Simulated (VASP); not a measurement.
## Which magnetic order does EuMn2As2 take?

Wanted: the lowest of several collinear orders of EuMn2As2. The start is a cell from a database of measured crystal structures.

Calculated with VASP 6.6.1; PBE, DFT+U (Eu f 6 eV), spin-polarised, from parallel moments; plane waves and PAW (Eu, Mn_pv, As), in the first sound run; inputs show where later runs differ.

### 1. Set-up

The structure is trigonal, space group P-3m1 (No. 164). The conventional cell has a = 4.287 Å, b = 4.287 Å, c = 7.225 Å, α = 90.00°, β = 90.00°, γ = 120.00°. Eu has 6 As at 3.11 Å nearest. Nearest to Mn lie 4 As at 2.60 to 2.62 Å. Nearest to As lie 4 Mn at 2.60 to 2.62 Å and 3 Eu at 3.11 Å. Farther neighbours are not listed.

As a file:

```cif
data_structure
_symmetry_space_group_name_H-M 'P-3m1'
_symmetry_Int_Tables_number 164
_cell_length_a 4.2870
_cell_length_b 4.2870
_cell_length_c 7.2250
_cell_angle_alpha 90.000
_cell_angle_beta 90.000
_cell_angle_gamma 120.000
_cell_volume 114.99
loop_
_atom_site_label
_atom_site_type_symbol
_atom_site_symmetry_multiplicity
_atom_site_Wyckoff_symbol
_atom_site_fract_x
_atom_site_fract_y
_atom_site_fract_z
_atom_site_occupancy
Eu1 Eu 1 a 0.00000 0.00000 0.00000 1
Mn1 Mn 2 d 0.33333 0.66667 0.62000 1
As1 As 2 d 0.33333 0.66667 0.26000 1
```

### 2. Magnetic order, 5 atoms, start order ferro

Each run starts from other signs of the moments at the same geometry and cutoff; gentle mixing helps it keep them. Any wave vector in a name is a fraction of the reciprocal vectors of the first cell as typed.

Input file INCAR:

```
SYSTEM = EuMn2As2
PREC = Accurate
ENCUT = 420
EDIFF = 1E-06
NELM = 150
ISMEAR = -1
SIGMA = 0.1
LREAL = .FALSE.
ALGO = Normal
GGA = PE
NBANDS = 39
ISPIN = 2
MAGMOM = 7 3.5 3.5 0 0
LDAU = .TRUE.
LDAUTYPE = 2
LDAUL = 3 -1 -1
LDAUU = 6 0 0
LDAUJ = 0 0 0
LDAUPRINT = 1
LASPH = .TRUE.
LMAXMIX = 6
AMIX = 0.2
BMIX = 1E-04
AMIX_MAG = 0.8
BMIX_MAG = 1E-04
LORBIT = 11
LWAVE = .FALSE.
LCHARG = .TRUE.
KPAR = 4
```

Input file POSCAR:

```
EuMn2As2
1.0
    4.2870000000      0.0000000000      0.0000000000
   -2.1435000000      3.7126509060      0.0000000000
    0.0000000000      0.0000000000      7.2250000000
Eu Mn As
1 2 2
Direct
    0.0000000000      0.0000000000      0.0000000000
    0.3333333333      0.6666666667      0.6200000000
    0.6666666667      0.3333333333      0.3800000000
    0.3333333333      0.6666666667      0.2600000000
    0.6666666667      0.3333333333      0.7400000000
```

Input file KPOINTS:

```
Automatic mesh
0
Gamma
10 10 6
0 0 0
```

PAW data sets: Eu, Mn_pv and As (PBE family, release 64).

Run with:

```console
> mpirun -np 4 vasp_std
```

The program printed:

```text
[banner, memory and clock lines left out]
running    4 mpi-ranks, on    1 nodes
 distrk:  each k-point on    1 cores,    4 groups
 distr:  one band on    1 cores,    1 groups

 POSCAR found type information on POSCAR EuMnAs
 POSCAR found :  3 types and       5 ions
 LDA part: xc-table for (Slater+PW92), standard interpolation
 POSCAR, INCAR and KPOINTS ok, starting setup
 FFT: planning ... GRIDC
 FFT: planning ... GRID_SOFT
 FFT: planning ... GRID
 WAVECAR not read
 entering main loop
       N       E                     dE             d eps       ncg     rms          rms(c)
DAV:   1     0.420739606759E+03    0.42074E+03   -0.22776E+04 17419   0.381E+03
DAV:   2     0.193062301784E+02   -0.40143E+03   -0.36669E+03 16012   0.627E+02
DAV:   3    -0.330304349247E+02   -0.52337E+02   -0.50747E+02 15710   0.146E+02
DAV:   4    -0.380218577924E+02   -0.49914E+01   -0.49609E+01 20832   0.364E+01
DAV:   5    -0.384039638830E+02   -0.38211E+00   -0.38142E+00 19516   0.107E+01    0.390E+01
DAV:   6    -0.462752649112E+02   -0.78713E+01   -0.57068E+01 18655   0.666E+01    0.775E+01
DAV:   7    -0.409646110359E+02    0.53107E+01   -0.12727E+02 17554   0.704E+01    0.549E+01
DAV:   8    -0.415210227719E+02   -0.55641E+00   -0.52429E+00 17789   0.988E+00    0.428E+01
DAV:   9    -0.417540457600E+02   -0.23302E+00   -0.47310E-01 20101   0.380E+00    0.337E+01
DAV:  10    -0.413935211023E+02    0.36052E+00   -0.75813E-01 16794   0.139E+01    0.181E+01
DAV:  11    -0.408192529087E+02    0.57427E+00   -0.80613E-01 18849   0.207E+01    0.104E+01
DAV:  12    -0.405818242257E+02    0.23743E+00   -0.49102E-01 19860   0.182E+01    0.934E+00
DAV:  13    -0.405054169765E+02    0.76407E-01   -0.13462E-01 21527   0.802E+00    0.837E+00
DAV:  14    -0.403665300203E+02    0.13889E+00   -0.14879E-01 16307   0.161E+01    0.631E+00
DAV:  15    -0.403010678678E+02    0.65462E-01   -0.14901E-01 20782   0.118E+01    0.409E+00
DAV:  16    -0.402693606829E+02    0.31707E-01   -0.78629E-02 20114   0.714E+00    0.282E+00
DAV:  17    -0.402610270010E+02    0.83337E-02   -0.65744E-02 20471   0.653E+00    0.213E+00
DAV:  18    -0.402667239675E+02   -0.56970E-02   -0.36184E-02 21105   0.143E+00    0.190E+00
DAV:  19    -0.402659044195E+02    0.81955E-03   -0.16808E-02 18917   0.319E+00    0.106E+00
DAV:  20    -0.402662011348E+02   -0.29672E-03   -0.49350E-03 17934   0.186E+00    0.709E-01
DAV:  21    -0.402663349757E+02   -0.13384E-03   -0.74796E-04 20834   0.240E-01    0.392E-01
DAV:  22    -0.402662375531E+02    0.97423E-04   -0.47917E-04 19070   0.325E-01    0.348E-01
DAV:  23    -0.402661850780E+02    0.52475E-04   -0.12248E-04 20118   0.177E-01    0.324E-01
DAV:  24    -0.402661151050E+02    0.69973E-04   -0.22709E-04 17452   0.442E-01    0.308E-01
DAV:  25    -0.402661530704E+02   -0.37965E-04   -0.16747E-04 20523   0.291E-01    0.326E-01
DAV:  26    -0.402661734984E+02   -0.20428E-04   -0.52384E-05 18683   0.586E-02    0.298E-01
DAV:  27    -0.402661557070E+02    0.17791E-04   -0.17070E-05 17207   0.863E-02    0.246E-01
DAV:  28    -0.402661326230E+02    0.23084E-04   -0.31812E-05 17055   0.165E-01    0.194E-01
DAV:  29    -0.402661336553E+02   -0.10323E-05   -0.88020E-06 15440   0.205E-02    0.176E-01
DAV:  30    -0.402661313858E+02    0.22695E-05   -0.84098E-07  8649   0.236E-02    0.147E-01
DAV:  31    -0.402661295683E+02    0.18175E-05   -0.77899E-07  8690   0.257E-02    0.971E-02
DAV:  32    -0.402661298766E+02   -0.30835E-06   -0.34566E-07  7912   0.154E-02
   1 F= -.40266130E+02 E0= -.40179433E+02  d E =-.173393E+00  mag=    15.4170
```

The job ended after 2.5 min (4 MPI ranks of Intel Xeon 6975P-C (Granite Rapids), shared host; peak memory 2.1 GiB).

The logs omit lines about the potential files and the build; timing stands in the text.

From OUTCAR (step 2):

```text
ion  position               nearest neighbor table
   1  0.000  0.000  0.000-   4 3.11   5 3.11   4 3.11   5 3.11   5 3.11   4 3.11
   2  0.333  0.667  0.620-   4 2.60   5 2.62   5 2.62   5 2.62   3 3.02   3 3.02   3 3.02
   3  0.667  0.333  0.380-   5 2.60   4 2.62   4 2.62   4 2.62   2 3.02   2 3.02   2 3.02
   4  0.333  0.667  0.260-   2 2.60   3 2.62   3 2.62   3 2.62   1 3.11   1 3.11   1 3.11
   5  0.667  0.333  0.740-   3 2.60   2 2.62   2 2.62   2 2.62   1 3.11   1 3.11   1 3.11

  LATTYP: Found a hexagonal cell.
 ALAT       =     4.2870000000
 C/A-ratio  =     1.6853277350

 Subroutine GETGRP returns: Found 12 space group operations
 (whereof 12 operations were pure point group operations)

The static configuration has the point symmetry D_3d.

 Found     72 irreducible k-points:

   k-points           NKPTS =     72   k-points in BZ     NKDIM =     72   number of bands    NBANDS=     39

   dimension x,y,z NGX =    30 NGY =   30 NGZ =   48
   dimension x,y,z NGXF=    60 NGYF=   60 NGZF=   96

   ENCUT  =  420.0 eV  30.87 Ry    5.56 a.u.   7.16  7.16 12.07*2*pi/ulx,y,z

   NELECT =      53.0000    total number of electrons

 k-points in reciprocal lattice and weights: Automatic mesh
   0.00000000  0.00000000  0.00000000       0.002
   0.10000000  0.00000000  0.00000000       0.010
   0.20000000  0.00000000  0.00000000       0.010
   0.30000000  0.00000000  0.00000000       0.010
   0.40000000  0.00000000  0.00000000       0.010
   0.50000000  0.00000000  0.00000000       0.005
   0.10000000  0.10000000  0.00000000       0.010
   0.20000000  0.10000000  0.00000000       0.020
   0.30000000  0.10000000  0.00000000       0.020
[...]
0.40000000  0.20000000  0.50000000       0.010
   0.30000000  0.30000000  0.50000000       0.010

atom =   1  type =  1  l = 3

 onsite density matrix

spin component  1

  0.9698  0.0000 -0.0000 -0.0057  0.0000  0.0000  0.0000
  0.0000  0.9657  0.0000  0.0000  0.0056 -0.0000 -0.0000
 -0.0000  0.0000  0.9723 -0.0000 -0.0000  0.0056 -0.0000
 -0.0057  0.0000 -0.0000  0.9753 -0.0000 -0.0000  0.0000
  0.0000  0.0056 -0.0000 -0.0000  0.9723 -0.0000 -0.0000
  0.0000 -0.0000  0.0056 -0.0000 -0.0000  0.9657 -0.0000
  0.0000 -0.0000 -0.0000  0.0000 -0.0000 -0.0000  0.9739

spin component  2

  0.0007 -0.0000 -0.0000  0.0007  0.0000 -0.0000  0.0000
 -0.0000  0.0015  0.0000  0.0000 -0.0005  0.0000  0.0000
 -0.0000  0.0000  0.0008  0.0000 -0.0000 -0.0005  0.0000
  0.0007  0.0000  0.0000  0.0009  0.0000 -0.0000 -0.0000
  0.0000 -0.0005 -0.0000  0.0000  0.0008  0.0000 -0.0000
 -0.0000  0.0000 -0.0005 -0.0000  0.0000  0.0015  0.0000
  0.0000  0.0000  0.0000 -0.0000 -0.0000  0.0000  0.0006

 occupancies and eigenvectors

  o =  0.0001  v =  0.0000  0.0000  0.0000  0.0000  0.0000  0.0000  0.0000 -0.7390 -0.0000 -0.0000  0.6737 -0.0000  0.0000  0.0000      0.0000  0.0000  0.0000  0.0000  0.0000  0.0000  0.0000  0.0000  0.0000  0.0000  0.0000  0.0000  0.0000  0.0000
  o =  0.0006  v =  0.0000  0.0000  0.0000  0.0000  0.0000  0.0000  0.0000  0.0000 -0.0001  0.8907  0.0000 -0.0001  0.4545 -0.0000      0.0000  0.0000  0.0000  0.0000  0.0000  0.0000  0.0000  0.0000  0.0000  0.0000  0.0000  0.0000  0.0000  0.0000
  o =  0.0006  v =  0.0000  0.0000  0.0000  0.0000  0.0000  0.0000  0.0000  0.0000 -0.4545 -0.0001 -0.0000 -0.8907 -0.0001 -0.0000      0.0000  0.0000  0.0000  0.0000  0.0000  0.0000  0.0000  0.0000  0.0000  0.0000  0.0000  0.0000  0.0000  0.0000
  o =  0.0006  v =  0.0000  0.0000  0.0000  0.0000  0.0000  0.0000  0.0000  0.0000 -0.0000  0.0000 -0.0000 -0.0000  0.0000  1.0000      0.0000  0.0000  0.0000  0.0000  0.0000  0.0000  0.0000  0.0000  0.0000  0.0000  0.0000  0.0000  0.0000  0.0000
  o =  0.0016  v =  0.0000  0.0000  0.0000  0.0000  0.0000  0.0000  0.0000  0.6737  0.0000 -0.0000  0.7390 -0.0000  0.0000 -0.0000      0.0000  0.0000  0.0000  0.0000  0.0000  0.0000  0.0000  0.0000  0.0000  0.0000  0.0000  0.0000  0.0000  0.0000
  o =  0.0018  v =  0.0000  0.0000  0.0000  0.0000  0.0000  0.0000  0.0000 -0.0000 -0.0017 -0.4545 -0.0000  0.0009  0.8907 -0.0000      0.0000  0.0000  0.0000  0.0000  0.0000  0.0000  0.0000  0.0000  0.0000  0.0000  0.0000  0.0000  0.0000  0.0000
  o =  0.0018  v =  0.0000  0.0000  0.0000  0.0000  0.0000  0.0000  0.0000  0.0000 -0.8907  0.0009  0.0000  0.4545 -0.0017 -0.0000      0.0000  0.0000  0.0000  0.0000  0.0000  0.0000  0.0000  0.0000  0.0000  0.0000  0.0000  0.0000  0.0000  0.0000
  o =  0.9625  v = -0.0000  0.0001  0.4970 -0.0000 -0.0001 -0.8678 -0.0000  0.0000  0.0000  0.0000  0.0000  0.0000  0.0000  0.0000      0.0000  0.0000  0.0000  0.0000  0.0000  0.0000  0.0000  0.0000  0.0000  0.0000  0.0000  0.0000  0.0000  0.0000
  o =  0.9625  v =  0.0000  0.8678 -0.0001  0.0000 -0.4970  0.0001 -0.0000  0.0000  0.0000  0.0000  0.0000  0.0000  0.0000  0.0000      0.0000  0.0000  0.0000  0.0000  0.0000  0.0000  0.0000  0.0000  0.0000  0.0000  0.0000  0.0000  0.0000  0.0000
  o =  0.9662  v =  0.8458 -0.0000  0.0000  0.5336  0.0000 -0.0000 -0.0000  0.0000  0.0000  0.0000  0.0000  0.0000  0.0000  0.0000      0.0000  0.0000  0.0000  0.0000  0.0000  0.0000  0.0000  0.0000  0.0000  0.0000  0.0000  0.0000  0.0000  0.0000
  o =  0.9739  v =  0.0000  0.0000  0.0000 -0.0000  0.0000  0.0000  1.0000  0.0000  0.0000  0.0000  0.0000  0.0000  0.0000  0.0000      0.0000  0.0000  0.0000  0.0000  0.0000  0.0000  0.0000  0.0000  0.0000  0.0000  0.0000  0.0000  0.0000  0.0000
  o =  0.9755  v =  0.0000 -0.0000 -0.8678 -0.0000 -0.0000 -0.4970  0.0000  0.0000  0.0000  0.0000  0.0000  0.0000  0.0000  0.0000      0.0000  0.0000  0.0000  0.0000  0.0000  0.0000  0.0000  0.0000  0.0000  0.0000  0.0000  0.0000  0.0000  0.0000
  o =  0.9755  v = -0.0000  0.4970 -0.0000  0.0000  0.8678 -0.0000 -0.0000  0.0000  0.0000  0.0000  0.0000  0.0000  0.0000  0.0000      0.0000  0.0000  0.0000  0.0000  0.0000  0.0000  0.0000  0.0000  0.0000  0.0000  0.0000  0.0000  0.0000  0.0000
  o =  0.9789  v = -0.5336 -0.0000 -0.0000  0.8458 -0.0000 -0.0000  0.0000  0.0000  0.0000  0.0000  0.0000  0.0000  0.0000  0.0000      0.0000  0.0000  0.0000  0.0000  0.0000  0.0000  0.0000  0.0000  0.0000  0.0000  0.0000  0.0000  0.0000  0.0000

 average (electrostatic) potential at core
       1 -36.7383       2 -70.6090       3 -70.6090       4 -49.9049       5 -49.9049

 E-fermi :   4.3200

 spin component 1
 k-point     1 :       0.0000    0.0000    0.0000
  band No.  band energies     occupation
    ...
     28       3.1069      0.99999
     29       3.1069      0.99999
     30       3.1312      0.99999
     31       3.9726      0.96993
     32       3.9726      0.96993
     33       5.3173      0.00005
     34       5.3609      0.00003
     35       5.5620      0.00000
     36       5.5620      0.00000
     37       6.3510      0.00000
    ...

 k-point     2 :       0.1000    0.0000    0.0000
  band No.  band energies     occupation
    ...
     28       3.0961      1.00000
     29       3.1028      0.99999
     30       3.1188      0.99999
     31       3.6120      0.99916
     32       3.9261      0.98090
     33       4.5646      0.07975
     34       5.2622      0.00008
     35       5.2634      0.00008
     36       5.8573      0.00000
     37       6.5078      0.00000
    ...

 k-point     3 :       0.2000    0.0000    0.0000
  band No.  band energies     occupation
    ...
     29       3.0915      1.00000
     30       3.0979      1.00000
     31       3.1844      0.99999
     32       3.7362      0.99709
     33       3.7806      0.99548
     34       4.7058      0.02066
     35       4.7746      0.01050
     36       6.2809      0.00000
     37       6.4525      0.00000
     38       7.7933      0.00000
    ...

 k-point     4 :       0.3000    0.0000    0.0000
  band No.  band energies     occupation
    ...
     30       3.1110      0.99999
     31       3.1177      0.99999
     32       3.3075      0.99996
     33       3.5739      0.99943
     34       4.0112      0.95638
     35       4.3814      0.35106
     36       6.2404      0.00000
     37       6.8877      0.00000
     38       8.1362      0.00000
     39       8.5533      0.00000

 k-point     5 :       0.4000    0.0000    0.0000
  band No.  band energies     occupation
    ...
     31       3.1208      0.99999
     32       3.1719      0.99999
     33       3.4330      0.99986
     34       3.4812      0.99977
     35       4.1557      0.83788
     36       6.1084      0.00000
     37       7.4729      0.00000
     38       8.3704      0.00000
     39       8.7150      0.00000

 k-point     6 :       0.5000    0.0000    0.0000
  band No.  band energies     occupation
    ...
     31       3.1238      0.99999
     32       3.1348      0.99999
     33       3.3335      0.99995
     34       3.3971      0.99990
     35       4.0857      0.91235
     36       6.0631      0.00000
     37       7.7582      0.00000
     38       8.0434      0.00000
     39       9.1272      0.00000

  Total       -1.7622405     -1.7622405     -1.1792628      0.0000000      0.0000000      0.0000000
  in kB      -24.5527592    -24.5527592    -16.4303091      0.0000000      0.0000000      0.0000000
  external PRESSURE =     -21.8452759 kB  Pullay stress =       0.0000000 kB

  energy-cutoff  :      420.00
  volume of cell :      114.99
      direct lattice vectors                 reciprocal lattice vectors
     4.287000000  0.000000000  0.000000000     0.233263354  0.134674660  0.000000000
    -2.143500000  3.712650906  0.000000000     0.000000000  0.269349321  0.000000000
     0.000000000  0.000000000  7.225000000     0.000000000  0.000000000  0.138408304

 POSITION                                       TOTAL-FORCE (eV/Angst)
 -----------------------------------------------------------------------------------
      0.00000      0.00000      0.00000         0.000000     -0.000000      0.000000
     -0.00000      2.47510      4.47950        -0.000000      0.000000      0.062884
      2.14350      1.23755      2.74550         0.000000     -0.000000     -0.062884
     -0.00000      2.47510      1.87850        -0.000000     -0.000000      0.519787
      2.14350      1.23755      5.34650        -0.000000     -0.000000     -0.519787
 -----------------------------------------------------------------------------------
    total drift:                                0.000000      0.000000      0.000000

  FREE ENERGIE OF THE ION-ELECTRON SYSTEM (eV)
  ---------------------------------------------------
  free  energy   TOTEN  =       -40.2661298766 eV

  energy  without entropy=      -40.0927364354  energy(sigma->0) =      -40.17943316

 total charge
# of ion       s       p       d       f       tot
--------------------------------------------------
    1        2.033   5.766   0.300   6.795  14.894
    2        0.267   6.200   4.948   0.000  11.415
    3        0.267   6.200   4.948   0.000  11.415
    4        1.204   1.585   0.028   0.000   2.816
    5        1.204   1.585   0.028   0.000   2.816
--------------------------------------------------
tot          4.976  21.335  10.251   6.795  43.357

 magnetization (x)
# of ion       s       p       d       f       tot
--------------------------------------------------
    1       -0.012  -0.113   0.098   6.782   6.755
    2        0.037   0.042   3.771   0.000   3.851
    3        0.037   0.042   3.771   0.000   3.851
    4       -0.001  -0.073   0.012   0.000  -0.062
    5       -0.001  -0.073   0.012   0.000  -0.062
--------------------------------------------------
tot          0.062  -0.174   7.664   6.782  14.333

[... 6 further parts left out ...]
```

The magnetic state follows from one typed start and may not be the lowest.

Numbers from this step:

```
electronic cycles                                 : 32
electrons                                         : 53
free energy (TOTEN)                               : -40.27 eV
energy at zero smearing                           : -40.18 eV
Fermi energy                                      : 4.32 eV
moment of the cell, from the last line of the log : 15.42 μB
metallic                                          : yes
```

Spin moment in the PAW sphere by atom:

```csv
atom,spin moment in the PAW sphere (μB)
Eu1,6.75
Mn2,3.85
Mn3,3.85
As4,-0.06
As5,-0.06
```

Force by atom:

```csv
atom,x (eV/Å),y (eV/Å),z (eV/Å),size
Eu1,0.000,0.000,0.000,0.000
Mn2,0.000,0.000,0.063,0.063
Mn3,0.000,0.000,-0.063,0.063
As4,0.000,0.000,0.520,0.520
As5,0.000,0.000,-0.520,0.520
```

Spin density in the ac plane at fractional y = 0.333, with atoms of Mn and As within 0.2 Å of it.

Ten even steps from '0' (0.0 e/Å³) to '9' (5.2 e/Å³), each cell a mean:
```
00000000000000
00000000000000
00000000000000
00000000000000
00000000000000
00000000000000
00000000000000
00000000000000
00000000000000
00000000000000
00000000000000
00000000000000
00000000243100
00000001597200
00000001597200
00000000232100
00000000000000
00000000000000
00000000000000
00000000000000
00000000000000
00000000000000
00000000000000
```
Columns run along a (4.3 Å), rows up along c (7.2 Å). Atoms in or near the plane, at fractional coordinates: Mn at (0.67, 0.38), As at (0.67, 0.74).

Valence density in the ac plane at fractional y = 0.333, with atoms of Mn and As within 0.2 Å of it. It is the smooth field of the valence electrons, not physical close to the nuclei.

Values in e/Å³, 23 rows by 14 columns, each cell a mean:
```
 0  0  0  0  0  0  0  0  0  0  0  0  0  0
 0  0  0  0  0  0  0  0  0  0  0  0  0  0
 0  0  0  0  0  0  0  0  0  0  0  0  0  0
 0  0  0  0  0  0  0  0  1  1  1  1  0  0
 0  0  0  0  0  0  0  1  0  0  0  1  0  0
 0  0  0  0  0  0  0  1  0  0  0  0  1  0
 0  0  0  0  0  0  0  1  0  0  0  1  0  0
 0  0  0  0  0  0  0  1  1  0  1  1  0  0
 0  0  0  0  0  0  0  0  0  1  1  0  0  0
 0  0  0  0  0  0  0  0  0  0  0  0  0  0
 0  0  0  0  0  0  0  0  0  0  0  0  0  0
 0  0  0  0  0  0  0  0  1  1  1  0  0  0
 0  0  0  0  0  0  0  1  4  7  5  2  0  0
 0  0  0  0  0  0  0  3  9 15 12  4  1  0
 0  0  0  0  0  0  0  3  9 14 11  4  1  0
 0  0  0  0  0  0  0  1  4  6  5  2  0  0
 0  0  0  0  0  0  0  0  1  1  1  0  0  0
 0  0  0  0  0  0  0  0  0  0  0  0  0  0
 0  0  0  0  0  0  0  0  0  0  0  0  0  0
 0  0  0  0  0  0  0  0  0  0  0  0  0  0
 0  0  0  0  0  0  0  0  0  0  0  0  0  0
 0  0  0  0  0  0  0  0  0  0  0  0  0  0
 0  0  0  0  0  0  0  0  0  0  0  0  0  0
```
Columns run along a (4.3 Å), rows up along c (7.2 Å). Atoms in or near the plane, at fractional coordinates: Mn at (0.67, 0.38), As at (0.67, 0.74).

The largest moment at the end is 6.75 μB, and the moments of the cell sum to 15.42 μB.

(Part 1 of 2 ends here.)

[Lines on the potential files, build, host, timing and source positions are cut from VASP's logs without a mark.]

[Logs are printed without paths, hosts, clocks, repeated set-up lines and the standing remarks that a program may print on its own settings, such as how far it seeks lower states.]

[Hosts, paths, dates, database ids (printed as entryN), source tags and the programs' standing remarks are cut or masked in the printed files.]

[Runs that stopped without an error message from VASP are left out.]

[In band tables of VASP the shares of atoms and orbitals are scaled to a sum of 1 inside the atoms' spheres.]
